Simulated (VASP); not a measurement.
# SrHf7HO16 (a cell with a defect) in VASP: further runs

SrHf7HO16 (a cell with a defect) is run at these levels: PBE, LDA; tasks: single point.

All numbers are computed with VASP 6.6.1; they aren't measurements. Logs are shortened: lines on timing, memory, paths and dates and some standing lists are left out, and cuts for length are marked.

## (1) The cell of the first run

The cell holds a defect, 25 atoms: a = 7.192 Å, b = 7.352 Å, c = 7.330 Å, α = 58.66°, β = 60.82°, γ = 60.52°.

## (2) Single point, PBE

INCAR

```
SYSTEM = SrHf7HO16
  PREC = Accurate
  ENCUT = 520
  EDIFF = 1E-6
  ISMEAR = 0
  SIGMA = 0.01
  LREAL = .FALSE.
  LASPH = .TRUE.
  NELM = 120
  ALGO = Normal
  ISIF = 2
  LWAVE = .FALSE.
  LCHARG = .FALSE.
  GGA = PE
  NBANDS = 106
  NELECT = 176.0
  GGA_COMPAT = .FALSE.
```

KPOINTS

```
Automatic mesh
0
Gamma
  1 1 1
  0.25 0.25 0.25
```

POSCAR

```
SrHf7HO16
1.0
    0.0000000000      5.0697034800      5.1017273300
    5.2943205200      0.0000000000      5.1017273300
    5.2943205200      5.0697034800      0.0000000000
Hf Sr O H
7 1 16 1
Direct
    0.2469353206      0.0041074119      0.0124928136
    0.2833510505      0.4601986825      0.9948101680
    0.7916885838      0.9709401209      0.4821443387
    0.2290379123      0.0185735470      0.4953492545
    0.7242784761      0.5314662777     -0.0138846737
    0.2557801605      0.4906512657      0.4624536371
    0.7708652234      1.0030920876      0.9514388108
    0.7486238991      0.4948002523      0.5198181956
    0.0270770211      0.3183295814      0.0597540317
    0.5374812193      0.8707778259      0.5262070516
    0.3759286763      0.4343519578      0.6938970473
    0.9150099794      0.9593303327      0.1583214058
    0.1513874462      0.3637711247      0.3364039216
    0.5980805506      0.9010410979      0.8280864541
    0.3569995053      0.6477589341      0.1002707996
    0.8742345165      0.1122821719      0.6081766832
    0.1613958834      0.8424786395      0.3890311809
    0.6367318230      0.3424422786      0.9267097929
    0.4137510265      0.0758286430      0.1325544979
    0.9174194027      0.5967802830      0.6574394873
    0.1908418390      0.1624726129      0.7104670589
    0.7010212174      0.6906893222      0.1745993830
    0.0963254149      0.7761009567      0.8451841532
    0.5961299735      0.3000930527      0.3566762451
    0.5425048355      0.7765013705      0.2295175309
```

Potentials or basis: VASP PAW PBE potentials, release 64 (Hf_pv, Sr_sv, O, H).

Run with:

```bash
$ cat potpaw_PBE.64/Hf_pv/POTCAR potpaw_PBE.64/Sr_sv/POTCAR potpaw_PBE.64/O/POTCAR potpaw_PBE.64/H/POTCAR > POTCAR
$ mpirun -np 1 vasp_std > vasp.out
```

OUTCAR:

```text
SYSTEM = SrHf7HO16
   PREC = Accurate
   ENCUT = 520
   EDIFF = 1E-6
   ISMEAR = 0
   LREAL = .FALSE.
   LASPH = .TRUE.
   NELM = 120
   ISIF = 2
   GGA = PE
   NELECT = 176.0

 ion  position               nearest neighbor table
   1  0.247  0.004  0.012-  21 2.04  15 2.15  19 2.15  14 2.15   9 2.16  12 2.21  17 2.25   3 3.40
                             2 3.42   6 3.49   5 3.49   4 3.53   7 3.57   7 3.67   6 3.75   4 3.80
   2  0.283  0.460  0.995-  23 2.03  13 2.04  11 2.06  18 2.12  15 2.24  19 2.29   9 2.29   4 3.41
                             1 3.42   5 3.43   6 3.45   8 3.46   7 3.48   5 3.82   4 3.82   7 3.87
   3  0.792  0.971  0.482-  24 2.07  16 2.10  10 2.12  12 2.12  14 2.13  17 2.20  20 2.25   4 3.38
                             1 3.40   5 3.42   6 3.48   7 3.50   8 3.52   5 3.82   4 3.84   7 3.85
   4  0.229  0.019  0.495-  10 2.00  13 2.07  16 2.12  17 2.14  21 2.17  19 2.23  23 2.28   7 3.36
                             3 3.38   2 3.41   6 3.45   8 3.52   1 3.53   1 3.80   2 3.82   8 3.82
   5  0.724  0.531  0.986-  20 2.04  18 2.07   9 2.10  22 2.14  15 2.19  14 2.21  24 2.33   3 3.42
                             2 3.43   6 3.47   8 3.48   1 3.49   7 3.51   2 3.82   3 3.82   1 3.84
   6  0.256  0.491  0.462-  11 2.04  24 2.11  20 2.12  13 2.13  17 2.15  15 2.16  21 2.25   4 3.45
                             8 3.45   2 3.45   5 3.47   3 3.48   1 3.49   1 3.75   8 3.78   3 3.87
   7  0.771  0.003  0.951-  12 2.04  16 2.05  18 2.13  23 2.14  22 2.15  19 2.17  25 2.35  14 2.38
                             8 3.34   4 3.36   2 3.48   3 3.50   5 3.51   1 3.57   1 3.67   3 3.85
   8  0.749  0.495  0.520-  22 2.27  16 2.31  18 2.42  10 2.43  13 2.44  20 2.44  11 2.50  25 2.55
                            24 3.05   7 3.34  21 3.34  12 3.41   6 3.45   2 3.46   5 3.48   4 3.52
   9  0.027  0.318  0.060-   5 2.10   1 2.16   2 2.29   8 3.53
  10  0.537  0.871  0.526-   4 2.00   3 2.12   8 2.43
  11  0.376  0.434  0.694-   6 2.04   2 2.06   8 2.50
  12  0.915  0.959  0.158-   7 2.04   3 2.12   1 2.21   8 3.41
  13  0.151  0.364  0.336-   2 2.04   4 2.07   6 2.13   8 2.44
  14  0.598  0.901  0.828-   3 2.13   1 2.15   5 2.21   7 2.38
  15  0.357  0.648  0.100-   1 2.15   6 2.16   5 2.19   2 2.24
  16  0.874  0.112  0.608-   7 2.05   3 2.10   4 2.12   8 2.31
  17  0.161  0.842  0.389-   4 2.14   6 2.15   3 2.20   1 2.25
  18  0.637  0.342  0.927-   5 2.07   2 2.12   7 2.13   8 2.42
  19  0.414  0.076  0.133-   1 2.15   7 2.17   4 2.23   2 2.29
  20  0.917  0.597  0.657-   5 2.04   6 2.12   3 2.25   8 2.44
  21  0.191  0.162  0.710-   1 2.04   4 2.17   6 2.25   8 3.34
  22  0.701  0.691  0.175-  25 0.98   5 2.14   7 2.15   8 2.27
  23  0.096  0.776  0.845-   2 2.03   7 2.14   4 2.28
  24  0.596  0.300  0.357-   3 2.07   6 2.11   5 2.33   8 3.05
  25  0.543  0.777  0.230-  22 0.98   7 2.35   8 2.55

  LATTYP: Found a face centered orthorhombic cell.
 ALAT       =    10.1394069600
 B/A-ratio  =     1.0063167107
 C/A-ratio  =     1.0443057549

  Lattice vectors:

 A1 = (  -5.2943205200,   0.0000000000,  -5.1017273300)
 A2 = (  -5.2943205200,   5.0697034800,   0.0000000000)
 A3 = (   0.0000000000,   5.0697034800,  -5.1017273300)

Analysis of symmetry for initial positions (statically):
=====================================================================
 Subroutine PRICEL returns:
 Original cell was already a primitive cell.

 Routine SETGRP: Setting up the symmetry group for a
 face centered orthorhombic supercell.

 Subroutine GETGRP returns: Found  1 space group operations
 (whereof  1 operations were pure point group operations)
 out of a pool of  8 trial point group operations.

The static configuration has the point symmetry C_1 .

Analysis of symmetry for dynamics (positions and initial velocities):
=====================================================================
 Subroutine PRICEL returns:
 Original cell was already a primitive cell.

 Routine SETGRP: Setting up the symmetry group for a
 face centered orthorhombic supercell.

 Subroutine GETGRP returns: Found  1 space group operations
 (whereof  1 operations were pure point group operations)
 out of a pool of  8 trial point group operations.

The dynamic configuration has the point symmetry C_1 .

 Subroutine INISYM returns: Found  1 space group operations
 (whereof  1 operations are pure point group operations),
 and found     1 'primitive' translations

----------------------------------------------------------------------------------------

                                     Primitive cell

  volume of cell :     273.8672

  direct lattice vectors                    reciprocal lattice vectors
     0.000000000  5.069703480  5.101727330    -0.094440825  0.098625097  0.098006022
     5.294320520  0.000000000  5.101727330     0.094440825 -0.098625097  0.098006022
     5.294320520  5.069703480  0.000000000     0.094440825  0.098625097 -0.098006022
[... 70 lines left out ...]
    -0.094440825  0.098625097  0.098006022     1.000000000 -0.000000000  0.000000000
     0.094440825 -0.098625097  0.098006022    -0.000000000  1.000000000  0.000000000
     0.094440825  0.098625097 -0.098006022     0.000000000  0.000000000  1.000000000

  Length of vectors
     0.168080813  0.168080813  0.168080813

  Shift w.r.t. Gamma in fractional coordinates (k-lattice)
     0.250000000  0.250000000  0.250000000

 Subroutine IBZKPT returns following result:
 ===========================================

 Found      4 irreducible k-points:

 Following reciprocal coordinates:
            Coordinates               Weight
  0.250000  0.250000  0.250000      2.000000
  0.000000 -0.250000 -0.000000      2.000000
  0.000000 -0.000000 -0.250000      2.000000
 -0.250000  0.000000  0.000000      2.000000
   k-points           NKPTS =      4   k-points in BZ     NKDIM =      4   number of bands    NBANDS=    106
   number of dos      NEDOS =    301   number of ions     NIONS =     25
   total plane-waves  NPLWV = 169344
   dimension x,y,z NGX =    54 NGY =   56 NGZ =   56
   dimension x,y,z NGXF=   108 NGYF=  112 NGZF=  112
   ions per type =               7   1  16   1
   NGX,Y,Z   is equivalent  to a cutoff of  12.48, 12.66, 12.70 a.u.
   NGXF,Y,Z  is equivalent  to a cutoff of  24.96, 25.32, 25.40 a.u.
 SYSTEM =  SrHf7HO16
   PREC   = accura    normal or accurate (medium, high low for compatibility)
   ISTART =      0    job   : 0-new  1-cont  2-samecut
   ICHARG =      2    charge: 1-file 2-atom 10-const
   ISPIN  =      1    spin polarized calculation?
   LNONCOLLINEAR =      F non collinear calculations
   LSORBIT =      F    spin-orbit coupling
   LASPH  =      T    aspherical Exc in radial PAW
   ENCUT  =  520.0 eV  38.22 Ry    6.18 a.u.  13.37 13.67 13.63*2*pi/ulx,y,z
   NELM   =    120;   NELMIN=  2; NELMDL= -5     # of ELM steps
   EDIFF  = 0.1E-05   stopping-criterion for ELM
   LREAL  =      F    real-space projection
   EDIFFG = 0.1E-04   stopping-criterion for IOM
   NSW    =      0    number of steps for IOM
   IBRION =     -1    ionic relax: 0-MD 1-quasi-New 2-CG
   NFREE  =      0    steps in history (QN), initial steepest desc. (CG)
   ISIF   =      2    stress and relaxation
   ISYM   =      2    0-nonsym 1-usesym 2-fastsym
   POTIM  = 0.5000    time-step for ionic-motion
   TEBEG  =    0.0;   TEEND  =   0.0 temperature during run
   PSTRESS=    0.0 pullay stress
   NELECT =     176.0000    total number of electrons
   NUPDOWN=      -1.0000    fix difference up-down
   EMIN   =  10.00;   EMAX   =-10.00  energy-range for DOS
   EFERMI =   0.00;   METHOD = LEGACY
   ISMEAR =     0;   SIGMA  =   0.01  broadening in eV -4-tet -1-fermi 0-gaus
   EFERMI_NEDOS =   21; number of points for ismear=-14 and -15
   IALGO  =     38    algorithm
   IMIX   =      4    mixing-type and parameters
     AMIX     =   0.40;   BMIX     =  1.00
     AMIX_MAG =   1.60;   BMIX_MAG =  1.00
  volume/ion in A,a.u.               =      10.95        73.93
  Fermi-wavevector in a.u.,A,eV,Ry     =   1.412751  2.669713 27.155408  1.995866
  Thomas-Fermi vector in A             =   2.534468
   LORBIT       =      0    0 simple, 1 ext, 2 COOP (PROOUT), +10 PAW based schemes
   GGA     = PE    functional components
   LHFCALC =     F    Hartree Fock is set to
   AEXX    =    0.0000 exact exchange contribution
   IVDW    =     0    specifies the selected vdW correction
   LEPSILON=     F    determine dielectric tensor
   LRPA    =     F    only Hartree local field effects (RPA)
 non-spin polarized calculation
 Gauss-broadening in eV      SIGMA  =   0.01
  energy-cutoff  :      520.00
  volume of cell :      273.87
 maximum number of plane-waves:      7389
 NGX is ok and might be reduce to    54
   NGX = 27   NGY = 27   NGZ = 27

 number of electron     175.9999999 magnetization

 Free energy of the ion-electron system (eV)
  ---------------------------------------------------
  ext. energy  EPLUGINS =         0.00000000
  ---------------------------------------------------
  free energy    TOTEN  =      -235.53860741 eV

  energy without entropy =     -235.53859894  energy(sigma->0) =     -235.53860317

 E-fermi :   2.9779     XC(G=0): -11.5211

 val. band max:        2.9534226590   @ k =   0.0000  -0.2500  -0.0000
 cond. band min:       3.0021677662   @ k =  -0.2500   0.0000   0.0000
 fundamental gap:      0.0487451071
 Fermi energy:         2.9779386579

 k-point     1 :       0.2500    0.2500    0.2500
  band No.  band energies     occupation
      1     -27.8801      2.00000
      2     -26.2997      2.00000
      3     -26.2299      2.00000
      4     -26.2105      2.00000
      5     -26.1830      2.00000
      6     -26.1562      2.00000
[... 401 lines left out ...]
     99       9.1238      0.00000
    100       9.2223      0.00000
 [bands above 100 left out]

------------------------ aborting loop because EDIFF is reached ----------------------------------------

  FORCE on cell =-STRESS in cart. coord.  units (eV):
  Direction    XX          YY          ZZ          XY          YZ          ZX
  --------------------------------------------------------------------------------------
  -------------------------------------------------------------------------------------
  Total        1.6403406      8.1604926      7.4838270      1.5443508     -3.1204427     -0.9265883
  in kB        9.5963171     47.7404962     43.7818686      9.0347577    -18.2552074     -5.4207249
  external PRESSURE =      33.7062273 kB  Pullay stress =       0.0000000 kB

 VOLUME and BASIS-vectors are now :
 -----------------------------------------------------------------------------
  energy-cutoff  :      520.00
  volume of cell :      273.87
      direct lattice vectors                 reciprocal lattice vectors
     0.000000000  5.069703480  5.101727330    -0.094440825  0.098625097  0.098006022
     5.294320520  0.000000000  5.101727330     0.094440825 -0.098625097  0.098006022
     5.294320520  5.069703480  0.000000000     0.094440825  0.098625097 -0.098006022

 POSITION                                       TOTAL-FORCE (eV/Angst)
 -----------------------------------------------------------------------------------
      0.08789      1.31522      1.28075         0.143924     -0.223927      0.136679
      7.70328      6.47990      3.79339        -0.138899      0.076329     -0.009052
      7.69309      6.45796      8.99245         0.010198      0.024504     -0.012769
      2.72087      3.67243      1.26325         0.099801     -0.018220      0.055821
      8.03456      8.67119      6.40647        -0.361372      0.101867     -0.190858
      5.04604      3.64123      3.80809         0.059288      0.213905     -0.251168
[... 17 lines left out ...]
      3.47715      4.83045      4.57229        -0.179638     -0.157122      0.037264
      5.32619      3.91392      6.72921         0.115743     -0.094074     -0.011968
 -----------------------------------------------------------------------------------
    total drift:                               -0.000525     -0.000395      0.001056

  FREE ENERGIE OF THE ION-ELECTRON SYSTEM (eV)
  ---------------------------------------------------
  free  energy   TOTEN  =      -235.5386074126 eV

  energy  without entropy=     -235.5385989360  energy(sigma->0) =     -235.53860317
```

Run time: 11 min. Hardware: 1 thread of Intel Xeon (Emerald Rapids), shared host; peak memory 0.47 GiB.

Results:

```yaml
Free_energy: -235.5386 eV
Largest_force: 0.421 eV/Å
```

Forces on the atoms (eV/Å):
```
Hf   0.144 -0.224  0.137
Hf  -0.139  0.076 -0.009
Hf   0.010  0.025 -0.013
Hf   0.100 -0.018  0.056
Hf  -0.361  0.102 -0.191
Hf   0.059  0.214 -0.251
Hf   0.064 -0.087  0.194
Sr  -0.053  0.111  0.123
O    0.091  0.036  0.233
O    0.194 -0.201  0.126
O    0.119 -0.127 -0.195
O   -0.071  0.063 -0.103
O   -0.212  0.153  0.006
O    0.021  0.122 -0.061
O    0.076 -0.161  0.051
O   -0.112  0.125 -0.262
O    0.011  0.021  0.092
O    0.060  0.065 -0.181
O    0.001 -0.048  0.077
O    0.160 -0.052  0.187
O    0.066  0.144 -0.280
O   -0.195 -0.264  0.158
O    0.030  0.177  0.081
O   -0.180 -0.157  0.037
H    0.116 -0.094 -0.012
```

Levels at points of the mesh, in eV from the Fermi level:
| k point | band 84 | band 85 | band 86 | band 87 | band 88 | band 89 | band 90 | band 91 | band 92 | band 93 |
| --- | --- | --- | --- | --- | --- | --- | --- | --- | --- | --- |
| (0.25, 0.25, 0.25) | -0.47 | -0.35 | -0.26 | -0.17 | -0.05 | 0.10 | 4.95 | 5.14 | 5.21 | 5.45 |

Caveat: the cell carries a net charge on a neutralising background, which shifts energy and pressure; the cell is charged against a uniform background, so pressure and absolute levels hang on convention; spin-orbit coupling is left out, which moves the levels of the heavy elements.

## (3) Single point, LDA

INCAR

```
SYSTEM = SrHf7HO16
ALGO     = Normal         ! electronic algorithm
EDIFF    = 1E-6           ! SCF threshold, eV
ENCUT    = 520            ! plane-wave cutoff, eV
GGA      = CA             ! functional
GGA_COMPAT= .False.      
ISIF     = 2              ! what is computed and relaxed
ISMEAR   = -1             ! smearing method
LASPH    = .True.         ! aspherical terms in the spheres
LCHARG   = .False.        ! write CHGCAR
LREAL    = .False.        ! projectors in reciprocal space
LWAVE    = .False.        ! write WAVECAR
NBANDS   = 106            ! bands
NELECT   = 178.0        
NELM     = 120            ! most SCF steps
PREC     = Accurate       ! precision mode
SIGMA    = 0.01           ! smearing width, eV
```

KPOINTS is that of step 2.

POSCAR

```
SrHf7HO16
1.0
    0.0000000000      5.0697034780      5.1017273329
    5.2943205230      0.0000000000      5.1017273329
    5.2943205230      5.0697034780      0.0000000000
Hf Sr O H
7 1 16 1
Direct
    0.2431706916      0.0123195409      0.0081628419
    0.2846491803      0.4651355935      0.9867110564
    0.7854943691      0.9744771493      0.4797227573
    0.2335169654      0.0192628074      0.4980756823
    0.7281324389      0.5301447740     -0.0160919505
    0.2620856135      0.4888072663      0.4666077132
    0.7721624913      1.0054121940      0.9461982755
    0.7597924081      0.4954941895      0.5114449429
    0.0232367830      0.3228445352      0.0658924417
    0.5355533266      0.8593227979      0.5293189861
    0.3875703289      0.4252207915      0.6924904914
    0.9187070696      0.9494601069      0.1612209410
    0.1597849973      0.3655709295      0.3320320627
    0.5990776548      0.9060704130      0.8277521026
    0.3599162914      0.6532578548      0.0970390738
    0.8739857186      0.1143453085      0.6036972095
    0.1640133502      0.8445223249      0.3885512769
    0.6410057640      0.3455202188      0.9177318815
    0.4145912854      0.0809475461      0.1303089033
    0.9182214548      0.5990347217      0.6540412810
    0.1760047999      0.1661512320      0.7175431077
    0.6936111457      0.6935380340      0.1755926192
    0.0906085645      0.7741877006      0.8464965913
    0.5926013381      0.2917429042      0.3417709268
    0.5377515014      0.7879179577      0.2255522928
```

Potentials or basis: VASP PAW LDA potentials, release 64 (Hf_pv, Sr_sv, O, H).

Run with:

```bash
$ cat potpaw_LDA.64/Hf_pv/POTCAR potpaw_LDA.64/Sr_sv/POTCAR potpaw_LDA.64/O/POTCAR potpaw_LDA.64/H/POTCAR > POTCAR
$ mpirun -np 1 vasp_std > vasp.out
```

Wall time 3.3 min (1 thread of Intel Xeon 8481C, shared host); peak memory 0.38 GiB.

Results (log left out):

- Free energy: -251.1213 eV
- Largest force: 0.721 eV/Å

Forces on the atoms (eV/Å):
```
Hf   0.159  0.096  0.068
Hf  -0.092  0.098 -0.068
Hf  -0.044 -0.003 -0.001
Hf  -0.032 -0.122  0.106
Hf  -0.006 -0.018 -0.140
Hf  -0.200 -0.025 -0.094
Hf  -0.177  0.069  0.026
Sr   0.008  0.071  0.094
O   -0.111 -0.096  0.201
O    0.316 -0.302  0.184
O    0.263 -0.190 -0.367
O    0.157 -0.114  0.021
O   -0.231  0.313  0.074
O   -0.029  0.174 -0.047
O    0.052  0.026 -0.002
O   -0.108  0.281 -0.306
O   -0.026 -0.039 -0.015
O    0.125  0.051 -0.156
O   -0.012 -0.235 -0.100
O    0.257 -0.025  0.196
O   -0.201  0.255 -0.061
O   -0.652 -0.046  0.304
O    0.064  0.099  0.084
O    0.092  0.017  0.104
H    0.429 -0.336 -0.106
```

Levels at points of the mesh, in eV from the Fermi level:
| k point | band 85 | band 86 | band 87 | band 88 | band 89 | band 90 | band 91 | band 92 | band 93 | band 94 |
| --- | --- | --- | --- | --- | --- | --- | --- | --- | --- | --- |
| (0.25, 0.25, 0.25) | -0.75 | -0.70 | -0.62 | -0.45 | -0.38 | 4.16 | 4.38 | 4.43 | 4.59 | 4.83 |

Caveat: the cell carries a net charge on a neutralising background, which shifts energy and pressure; the cell is charged against a uniform background, so pressure and absolute levels hang on convention; spin-orbit coupling is left out, which moves the levels of the heavy elements.

(Continued in part 2 of 2.)
